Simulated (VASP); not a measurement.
Here is a VASP 6.6.1 calculation.

The input INCAR:

```
SYSTEM = Zr7PO16
ALGO = Normal
EDIFF = 1E-8
ENCUT = 520
GGA = PE
ISIF = 2
ISMEAR = -1
LASPH = .True.
LCHARG = .False.
LEFG = .True.
LREAL = Auto
LWAVE = .False.
NBANDS = 110
NELECT = 184.0
NELM = 60
PREC = Accurate
SIGMA = 0.01
```

Contents of KPOINTS:

```
k-points
0
Gamma
  3 3 3
  0 0 0
```

Contents of POSCAR:

```
Zr7PO16
1.0
    0.0000000000      5.0700000000      5.0700000000
    5.0700000000      0.0000000000      5.0700000000
    5.0700000000      5.0700000000      0.0000000000
P Zr O
1 7 16
Direct
    0.0000000000      0.0000000000      0.0000000000
    0.0000000000      0.0000000000      0.5000000000
    0.0000000000      0.5000000000      0.0000000000
    0.0000000000      0.5000000000      0.5000000000
    0.5000000000      0.0000000000      0.0000000000
    0.5000000000      0.0000000000      0.5000000000
    0.5000000000      0.5000000000      0.0000000000
    0.5000000000      0.5000000000      0.5000000000
    0.1250000000      0.1250000000      0.1250000000
    0.1250000000      0.1250000000      0.6250000000
    0.1250000000      0.6250000000      0.1250000000
    0.1250000000      0.6250000000      0.6250000000
    0.6250000000      0.1250000000      0.1250000000
    0.6250000000      0.1250000000      0.6250000000
    0.6250000000      0.6250000000      0.1250000000
    0.6250000000      0.6250000000      0.6250000000
    0.3750000000      0.3750000000      0.3750000000
    0.3750000000      0.3750000000      0.8750000000
    0.3750000000      0.8750000000      0.3750000000
    0.3750000000      0.8750000000      0.8750000000
    0.8750000000      0.3750000000      0.3750000000
    0.8750000000      0.3750000000      0.8750000000
    0.8750000000      0.8750000000      0.3750000000
    0.8750000000      0.8750000000      0.8750000000
```

Potentials or basis: VASP PAW PBE potentials, release 64 (P, Zr_sv, O).

Launch:

```bash
$ cat potpaw_PBE.64/P/POTCAR potpaw_PBE.64/Zr_sv/POTCAR potpaw_PBE.64/O/POTCAR > POTCAR
$ mpirun -np 1 vasp_std > vasp.out
```

Problem. What does it give for the largest force?

Solution. 1.483 eV/Å.

Problem. What does it give for the band gap on the k mesh?

Solution. None (metal or under the smearing width).

Forces on the atoms (eV/Å):
```
P    0.000  0.000  0.000
Zr   0.000  0.000  0.000
Zr   0.000  0.000  0.000
Zr   0.000  0.000  0.000
Zr   0.000  0.000  0.000
Zr   0.000  0.000  0.000
Zr   0.000  0.000  0.000
Zr   0.000  0.000  0.000
O   -0.856 -0.856 -0.856
O    0.856  0.856 -0.856
O    0.856 -0.856  0.856
O    0.206 -0.206 -0.206
O   -0.856  0.856  0.856
O   -0.206  0.206 -0.206
O   -0.206 -0.206  0.206
O    0.206  0.206  0.206
O   -0.206 -0.206 -0.206
O    0.206  0.206 -0.206
O    0.206 -0.206  0.206
O    0.856 -0.856 -0.856
O   -0.206  0.206  0.206
O   -0.856  0.856 -0.856
O   -0.856 -0.856  0.856
O    0.856  0.856  0.856
```

Caveat: the cell carries a net charge on a neutralising background, which shifts energy and pressure; the cell is charged against a uniform background, so pressure and absolute levels hang on convention.

The VASP run behind this (24 atoms in its input) took 4.3 min (wall time) on one MPI rank of Intel Xeon 6975P-C (Granite Rapids). The host was shared with other jobs, which can slow a run.
